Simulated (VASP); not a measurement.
# Which magnetic order does Dysprosium take?, part 2 of 3

Aim: compare collinear orders of Dysprosium. The start is a cell from a database of measured crystal structures.

VASP 6.6.1, plane waves and PAW; the level of theory is named at each step.

Still holding for the runs below: The magnetic state follows from one typed start and may not be the lowest. The k-mesh is coarse for a metal.

So far, largest spin moment in the PAW sphere (μB): step 2 (magnetic order, start order fm, signs ++++) 4.67.

### 3. Magnetic order, start order AFM 1, signs ++--

This step: PBE, spin-polarised, from moments of both signs; plane waves and PAW (Dy) (VASP 6.6.1).

File INCAR:

```
SYSTEM = Dy
PREC = Accurate
ENCUT = 410
EDIFF = 1E-06
NELM = 150
ISMEAR = 0
SIGMA = 0.1
LREAL = .FALSE.
ALGO = Normal
GGA = PE
NBANDS = 58
ISPIN = 2
MAGMOM = 5 5 -5 -5
LASPH = .TRUE.
LMAXMIX = 6
AMIX = 0.2
BMIX = 1E-04
AMIX_MAG = 0.8
BMIX_MAG = 1E-04
LORBIT = 11
LWAVE = .FALSE.
LCHARG = .TRUE.
```

File POSCAR:

```
Dy
1.0
    7.1806000000      0.0000000000      0.0000000000
   -1.7951500000      3.1092910072      0.0000000000
    0.0000000000      0.0000000000      5.6475000000
Dy
4
Direct
    0.3333333334      0.3333333333      0.7500000000
    0.8333333334      0.3333333333      0.7500000000
    0.1666666667      0.6666666667      0.2500000000
    0.6666666667      0.6666666667      0.2500000000
```

File KPOINTS:

```
Automatic mesh
0
Gamma
6 6 3
0 0 0
```

The projector-augmented-wave data sets are Dy (PBE family, release 64).

Run with:

```
$ mpirun -np 1 vasp_std
```

Output:

```text
[... set-up lines as in an earlier step ...]
 entering main loop
       N       E                     dE             d eps       ncg     rms          rms(c)
DAV:   1     0.815468772082E+03    0.81547E+03   -0.17146E+04 10346   0.552E+03
DAV:   2     0.248996567316E+03   -0.56647E+03   -0.47205E+03 11736   0.888E+02
DAV:   3     0.285904350043E+02   -0.22041E+03   -0.20750E+03  9072   0.282E+02
DAV:   4    -0.149733117526E+02   -0.43564E+02   -0.40799E+02 12068   0.126E+02
DAV:   5    -0.263130963065E+02   -0.11340E+02   -0.11035E+02 14378   0.647E+01    0.105E+02
DAV:   6    -0.411437952840E+02   -0.14831E+02   -0.66896E+01 10688   0.174E+02    0.176E+02
DAV:   7    -0.395866032270E+02    0.15572E+01   -0.10652E+01 13624   0.240E+01    0.123E+02
DAV:   8    -0.299055482849E+02    0.96811E+01   -0.56474E+01  9144   0.522E+01    0.526E+01
DAV:   9    -0.309741132825E+02   -0.10686E+01   -0.36390E+00 14800   0.178E+01    0.505E+01
DAV:  10    -0.313572525790E+02   -0.38314E+00   -0.11344E+00 14768   0.114E+01    0.377E+01
DAV:  11    -0.315053559267E+02   -0.14810E+00   -0.27589E-01 14712   0.744E+00    0.168E+01
DAV:  12    -0.313190466843E+02    0.18631E+00   -0.92322E-01 12200   0.175E+01    0.158E+01
DAV:  13    -0.314501937996E+02   -0.13115E+00   -0.21271E-01 14544   0.503E+00    0.126E+01
DAV:  14    -0.315166095243E+02   -0.66416E-01   -0.62921E-02 13120   0.485E+00    0.919E+00
DAV:  15    -0.316322661606E+02   -0.11566E+00   -0.87959E-02 11648   0.670E+00    0.539E+00
DAV:  16    -0.316819643183E+02   -0.49698E-01   -0.58139E-02 14672   0.370E+00    0.544E+00
DAV:  17    -0.316689962944E+02    0.12968E-01   -0.18564E-02 14088   0.853E-01    0.545E+00
DAV:  18    -0.316629289162E+02    0.60674E-02   -0.15226E-03 14592   0.357E-01    0.549E+00
DAV:  19    -0.316670479076E+02   -0.41190E-02   -0.38820E-04 13136   0.496E-01    0.554E+00
DAV:  20    -0.316707573107E+02   -0.37094E-02   -0.67161E-04 11176   0.741E-01    0.585E+00
DAV:  21    -0.317018561364E+02   -0.31099E-01   -0.52649E-02 10800   0.753E+00    0.637E+00
DAV:  22    -0.317009660809E+02    0.89006E-03   -0.11655E-01 13304   0.127E+01    0.715E+00
DAV:  23    -0.317120932159E+02   -0.11127E-01   -0.44785E-02 13184   0.747E+00    0.554E+00
DAV:  24    -0.317150886218E+02   -0.29954E-02   -0.92797E-03 13712   0.251E+00    0.544E+00
DAV:  25    -0.317138899813E+02    0.11986E-02   -0.47601E-03 13752   0.288E+00    0.491E+00
DAV:  26    -0.317125781061E+02    0.13119E-02   -0.43791E-03 13680   0.281E+00    0.418E+00
DAV:  27    -0.317123165991E+02    0.26151E-03   -0.29460E-03 14768   0.133E+00    0.391E+00
DAV:  28    -0.317126174354E+02   -0.30084E-03   -0.10121E-03 14648   0.105E+00    0.391E+00
DAV:  29    -0.317130019245E+02   -0.38449E-03   -0.47312E-04 14672   0.720E-01    0.381E+00
DAV:  30    -0.317127437115E+02    0.25821E-03   -0.45397E-04 14192   0.655E-01    0.363E+00
DAV:  31    -0.317133124191E+02   -0.56871E-03   -0.49002E-04 13278   0.104E+00    0.339E+00
DAV:  32    -0.317133320832E+02   -0.19664E-04   -0.15355E-04 14672   0.195E-01    0.327E+00
DAV:  33    -0.317133240447E+02    0.80384E-05   -0.55217E-05 14736   0.133E-01    0.320E+00
DAV:  34    -0.317133565000E+02   -0.32455E-04   -0.38522E-05 12812   0.226E-01    0.310E+00
DAV:  35    -0.317133651707E+02   -0.86707E-05   -0.26377E-05 14388   0.586E-02    0.295E+00
DAV:  36    -0.317133637993E+02    0.13713E-05   -0.36710E-06  6748   0.467E-02    0.286E+00
DAV:  37    -0.317133726122E+02   -0.88129E-05   -0.60445E-06  9302   0.106E-01    0.270E+00
DAV:  38    -0.317134025465E+02   -0.29934E-04   -0.84721E-06 10976   0.133E-01    0.246E+00
DAV:  39    -0.317133930391E+02    0.95074E-05   -0.10284E-05 11998   0.132E-01    0.230E+00
DAV:  40    -0.317133531110E+02    0.39928E-04   -0.24454E-05 10072   0.288E-01    0.212E+00
DAV:  41    -0.317133404661E+02    0.12645E-04   -0.79634E-06  8200   0.871E-02    0.199E+00
DAV:  42    -0.317133445826E+02   -0.41165E-05   -0.99427E-06 11106   0.401E-02    0.184E+00
DAV:  43    -0.317133415496E+02    0.30330E-05   -0.13996E-06  4948   0.311E-02    0.173E+00
DAV:  44    -0.317133420764E+02   -0.52676E-06   -0.17678E-06  5246   0.384E-02
   1 F= -.31713342E+02 E0= -.31666087E+02  d E =-.945104E-01  mag=     0.0000
```

The job ended after 9.8 min (1 MPI rank of Intel Xeon 6975P-C (Granite Rapids), shared host; peak memory 0.4 GiB).

OUTCAR, selected parts (step 3):

```text
 Found     32 irreducible k-points:

   NELECT =      80.0000    total number of electrons

 E-fermi :   2.7453

 spin component 1
 k-point     1 :       0.0000    0.0000    0.0000
  band No.  band energies     occupation
    ...
     37       2.5604      0.99554
     38       2.6036      0.97741
     39       2.6105      0.97169
     40       2.6258      0.95449
     41       2.6906      0.78028
     42       3.1044      0.00000
     43       3.3945      0.00000
     44       3.4080      0.00000
     45       3.4800      0.00000
     46       3.5212      0.00000
    ...

 k-point     2 :       0.1667    0.0000    0.0000
  band No.  band energies     occupation
    ...
     37       2.5614      0.99534
     38       2.5958      0.98276
     39       2.6063      0.97533
     40       2.6484      0.91467
     41       2.6754      0.83843
     42       3.1533      0.00000
     43       3.3990      0.00000
     44       3.4131      0.00000
     45       3.4736      0.00000
     46       3.5094      0.00000
    ...

 k-point     3 :       0.3333    0.0000    0.0000
  band No.  band energies     occupation
    ...
     36       2.4817      0.99990
     37       2.5676      0.99402
     38       2.5839      0.98876
     39       2.5950      0.98321
     40       2.6460      0.91994
     41       2.7600      0.41738
     42       3.2655      0.00000
     43       3.4122      0.00000
     44       3.4282      0.00000
     45       3.4558      0.00000
    ...

 k-point     4 :       0.5000    0.0000    0.0000
  band No.  band energies     occupation
    ...
     36       2.4630      0.99997
     37       2.5829      0.98917
     38       2.5829      0.98917
     39       2.5966      0.98223
     40       2.5966      0.98223
     41       3.1249      0.00000
     42       3.1249      0.00000
     43       3.4326      0.00000
     44       3.4326      0.00000
     45       3.4341      0.00000
    ...

  Total        1.0062761      0.7761146      1.6361909      0.1993257     -0.0000000      0.0000000
  in kB       12.7864331      9.8618432     20.7905607      2.5327692     -0.0000000      0.0000000
  external PRESSURE =      14.4796123 kB  Pullay stress =       0.0000000 kB

 POSITION                                       TOTAL-FORCE (eV/Angst)
 -----------------------------------------------------------------------------------
      1.79515      1.03643      4.23562         0.027221      0.015716     -0.000000
      5.38545      1.03643      4.23562         0.027221      0.015716     -0.000000
      0.00000      2.07286      1.41187        -0.027221     -0.015716      0.000000
      3.59030      2.07286      1.41187        -0.027221     -0.015716      0.000000
 -----------------------------------------------------------------------------------
    total drift:                               -0.000001      0.000002     -0.000001

  FREE ENERGIE OF THE ION-ELECTRON SYSTEM (eV)
  ---------------------------------------------------
  free  energy   TOTEN  =       -31.7133420764 eV

  energy  without entropy=      -31.6188316551  energy(sigma->0) =      -31.66608687

 total charge
# of ion       s       p       d       f       tot
--------------------------------------------------
    1        2.166   5.804   0.517   9.298  17.784
    2        2.166   5.804   0.517   9.298  17.784
    3        2.166   5.804   0.517   9.298  17.784
    4        2.166   5.804   0.517   9.298  17.784
--------------------------------------------------
tot          8.664  23.214   2.066  37.191  71.136

 magnetization (x)
# of ion       s       p       d       f       tot
--------------------------------------------------
    1        0.013  -0.053   0.077   4.547   4.584
    2        0.013  -0.053   0.077   4.547   4.584
    3       -0.013   0.053  -0.077  -4.547  -4.584
    4       -0.013   0.053  -0.077  -4.547  -4.584
--------------------------------------------------
tot          0.000   0.000   0.000   0.000   0.000

[... 9 parts as in an earlier step ...]

[... 4 further parts left out ...]
```

Numbers from this step:

```
electronic cycles       : 44
free energy (TOTEN)     : -31.71 eV
energy at zero smearing : -31.67 eV
Fermi energy            : 2.745 eV
```

Spin moment in the PAW sphere by atom:

```
atom  spin moment in the PAW sphere (μB)
 Dy1                                4.58
 Dy2                                4.58
 Dy3                               -4.58
 Dy4                               -4.58
```

Spin density in the ac plane at fractional y = 0.333, with atoms of Dy within 0.2 Å of it.

Ten even steps from '_' (0.0 e/Å³) to '@' (6.3 e/Å³), each cell a mean:
```
________________________________________
________________________________________
__________::**++::____________::**++::__
__________==@@@@--____________==@@@@--__
__________::++++::____________::++++::__
________________________________________
________________________________________
________________________________________
________________________________________
________________________________________
________________________________________
________________________________________
________________________________________
________________________________________
________________________________________
```
Columns run along a (7.2 Å), rows up along c (5.6 Å). Atoms in or near the plane, at fractional coordinates: Dy at (0.33, 0.75), Dy at (0.83, 0.75).

Valence density in the ac plane at fractional y = 0.333, with atoms of Dy within 0.2 Å of it. It is the smooth field of the valence electrons, not physical close to the nuclei.

Values in e/Å³, 8 rows by 16 columns, each cell a mean:
```
 0  0  0  0  1  2  1  0  0  0  0  0  1  2  1  0
 0  0  0  1  7 12  8  1  0  0  0  1  7 12  8  1
 0  0  0  1  5  9  6  1  0  0  0  1  5  9  6  1
 0  0  0  0  0  1  0  0  0  0  0  0  0  1  0  0
 0  0  0  0  0  0  0  0  0  0  0  0  0  0  0  0
 0  0  0  0  0  0  0  0  0  0  0  0  0  0  0  0
 0  0  0  0  0  0  0  0  0  0  0  0  0  0  0  0
 0  0  0  0  0  0  0  0  0  0  0  0  0  0  0  0
```
Columns run along a (7.2 Å), rows up along c (5.6 Å). Atoms in or near the plane, at fractional coordinates: Dy at (0.33, 0.75), Dy at (0.83, 0.75).

The largest moment at the end is 4.58 μB, and the moments of the cell sum to 0.00 μB.

### 4. Magnetic order, start order AFM 2, signs +--+

INCAR, as its differences from that of step 3:

```diff
@@ -12,3 +12,3 @@
 ISPIN = 2
-MAGMOM = 5 5 -5 -5
+MAGMOM = 5 -5 -5 5
 LASPH = .TRUE.
@@ -21,2 +21,2 @@
 LWAVE = .FALSE.
-LCHARG = .TRUE.
+LCHARG = .FALSE.
```

POSCAR is that of step 3.

KPOINTS is that of step 3.

Run with:

```
$ mpirun -np 1 vasp_std
```

Output:

```text
[... set-up lines as in an earlier step ...]
 entering main loop
       N       E                     dE             d eps       ncg     rms          rms(c)
DAV:   1     0.818295705571E+03    0.81830E+03   -0.17112E+04 10412   0.546E+03
DAV:   2     0.249072711080E+03   -0.56922E+03   -0.47459E+03 11688   0.883E+02
DAV:   3     0.278750708468E+02   -0.22120E+03   -0.20838E+03  9056   0.278E+02
DAV:   4    -0.150249827901E+02   -0.42900E+02   -0.40023E+02 12082   0.126E+02
[...]
DAV:  40    -0.317065332858E+02    0.13213E-05   -0.26806E-06  6374   0.508E-02    0.804E-01
DAV:  41    -0.317065310297E+02    0.22561E-05   -0.38757E-06  7258   0.776E-02    0.476E-01
DAV:  42    -0.317065309150E+02    0.11473E-06   -0.50833E-06  7682   0.417E-02
   1 F= -.31706531E+02 E0= -.31658147E+02  d E =-.967671E-01  mag=    -0.0000
```

The job ended after 8.9 min (1 MPI rank; peak memory 0.4 GiB).

Parts of OUTCAR (step 4):

```text
  Total        0.6825118      0.3946138      1.5388251      0.2493270      0.0000000      0.0000000
  in kB        8.6724616      5.0142325     19.5533640      3.1681194      0.0000000      0.0000000
  external PRESSURE =      11.0800194 kB  Pullay stress =       0.0000000 kB

 POSITION                                       TOTAL-FORCE (eV/Angst)
 -----------------------------------------------------------------------------------
      1.79515      1.03643      4.23562         0.027591      0.015930     -0.000000
      5.38545      1.03643      4.23562         0.027591      0.015930     -0.000000
      0.00000      2.07286      1.41187        -0.027591     -0.015930      0.000000
      3.59030      2.07286      1.41187        -0.027591     -0.015930      0.000000
 -----------------------------------------------------------------------------------
    total drift:                               -0.000001      0.000002     -0.000001

  FREE ENERGIE OF THE ION-ELECTRON SYSTEM (eV)
  ---------------------------------------------------
  free  energy   TOTEN  =       -31.7065309150 eV

  energy  without entropy=      -31.6097637731  energy(sigma->0) =      -31.65814734

 magnetization (x)
# of ion       s       p       d       f       tot
--------------------------------------------------
    1        0.015  -0.054   0.073   4.547   4.580
    2       -0.015   0.054  -0.073  -4.547  -4.580
    3       -0.015   0.054  -0.073  -4.547  -4.580
    4        0.015  -0.054   0.073   4.547   4.580
--------------------------------------------------
tot          0.000   0.000   0.000   0.000   0.000

[... 2 parts as in an earlier step ...]

[... 1 further part left out ...]
[key lines of the parts left out:]
E-fermi :   2.7609
```

The largest moment at the end is 4.58 μB, and the moments of the cell sum to 0.00 μB.

### 5. Magnetic order, start order AFM 3, signs +-+-

INCAR, as its differences from that of step 4:

```diff
@@ -12,3 +12,3 @@
 ISPIN = 2
-MAGMOM = 5 -5 -5 5
+MAGMOM = 5 -5 5 -5
 LASPH = .TRUE.
```

POSCAR is that of step 4.

KPOINTS is that of step 4.

Run with:

```
$ mpirun -np 1 vasp_std
```

Output:

```text
[... set-up lines as in an earlier step ...]
 entering main loop
       N       E                     dE             d eps       ncg     rms          rms(c)
DAV:   1     0.820748614190E+03    0.82075E+03   -0.17099E+04 10388   0.552E+03
DAV:   2     0.249392719326E+03   -0.57136E+03   -0.47764E+03 11784   0.895E+02
DAV:   3     0.283909272320E+02   -0.22100E+03   -0.20855E+03  9038   0.281E+02
DAV:   4    -0.149406208724E+02   -0.43332E+02   -0.40398E+02 12130   0.125E+02
[...]
DAV:  57    -0.317246528018E+02   -0.38489E-05   -0.16935E-05 12708   0.172E-01    0.815E-02
DAV:  58    -0.317246542780E+02   -0.14762E-05   -0.43016E-06  7464   0.529E-02    0.625E-02
DAV:  59    -0.317246547393E+02   -0.46129E-06   -0.15159E-06  5268   0.694E-02
   1 F= -.31724655E+02 E0= -.31673640E+02  d E =-.102029E+00  mag=    -0.0000
```

Run time: 13 min. Hardware: 1 MPI rank; peak memory 0.41 GiB.

From OUTCAR (step 5):

```text
  Total        0.5426789      0.8355354      1.3778206     -0.2536211     -0.0000000      0.0000000
  in kB        6.8956500     10.6168841     17.5075313     -3.2226833     -0.0000000      0.0000000
  external PRESSURE =      11.6733552 kB  Pullay stress =       0.0000000 kB

 POSITION                                       TOTAL-FORCE (eV/Angst)
 -----------------------------------------------------------------------------------
      1.79515      1.03643      4.23562        -0.048188     -0.027822      0.000000
      5.38545      1.03643      4.23562        -0.048188     -0.027822      0.000000
      0.00000      2.07286      1.41187         0.048188      0.027822      0.000000
      3.59030      2.07286      1.41187         0.048188      0.027822      0.000000
 -----------------------------------------------------------------------------------
    total drift:                               -0.000001      0.000002     -0.000001

  FREE ENERGIE OF THE ION-ELECTRON SYSTEM (eV)
  ---------------------------------------------------
  free  energy   TOTEN  =       -31.7246547393 eV

  energy  without entropy=      -31.6226256696  energy(sigma->0) =      -31.67364020

 magnetization (x)
# of ion       s       p       d       f       tot
--------------------------------------------------
    1        0.013  -0.051   0.071   4.539   4.572
    2       -0.013   0.051  -0.071  -4.539  -4.572
    3        0.013  -0.051   0.071   4.539   4.572
    4       -0.013   0.051  -0.071  -4.539  -4.572
--------------------------------------------------
tot          0.000   0.000   0.000   0.000   0.000

[... 2 parts as in an earlier step ...]

[... 1 further part left out ...]
[key lines of the parts left out:]
E-fermi :   2.7650
```

Spin moment in the PAW sphere by atom:

```
atom  spin moment in the PAW sphere (μB)
 Dy1                                4.57
 Dy2                               -4.57
 Dy3                                4.57
 Dy4                               -4.57
```

The largest moment at the end is 4.57 μB, and the moments of the cell sum to 0.00 μB.

### 6. Side by side

Times are for 1 MPI rank of Intel Xeon 6975P-C (Granite Rapids), shared host. Results by setting:

```
no.  start order  energy at zero smearing (eV)  moment of the cell, from the last line of the log (μB)     time  memory (GiB)
  1           fm                        -31.36                                                   19.59   12 min          0.41
  2        afm 1                        -31.67                                                       0  9.8 min           0.4
  3        afm 2                        -31.66                                                       0  8.9 min           0.4
  4        afm 3                        -31.67                                                       0   13 min          0.41
```

[end of part 2 of 3]

[Lines on the potential files, build, host, timing and source positions are cut from VASP's logs without a mark.]

[Logs are printed without paths, hosts, clocks, repeated set-up lines and the standing remarks that a program may print on its own settings, such as how far it seeks lower states.]

[Hosts, paths, dates, database ids (printed as entryN), source tags and the programs' standing remarks are cut or masked in the printed files.]

[Runs that stopped without an error message from VASP are left out.]

[In band tables of VASP the shares of atoms and orbitals are scaled to a sum of 1 inside the atoms' spheres.]
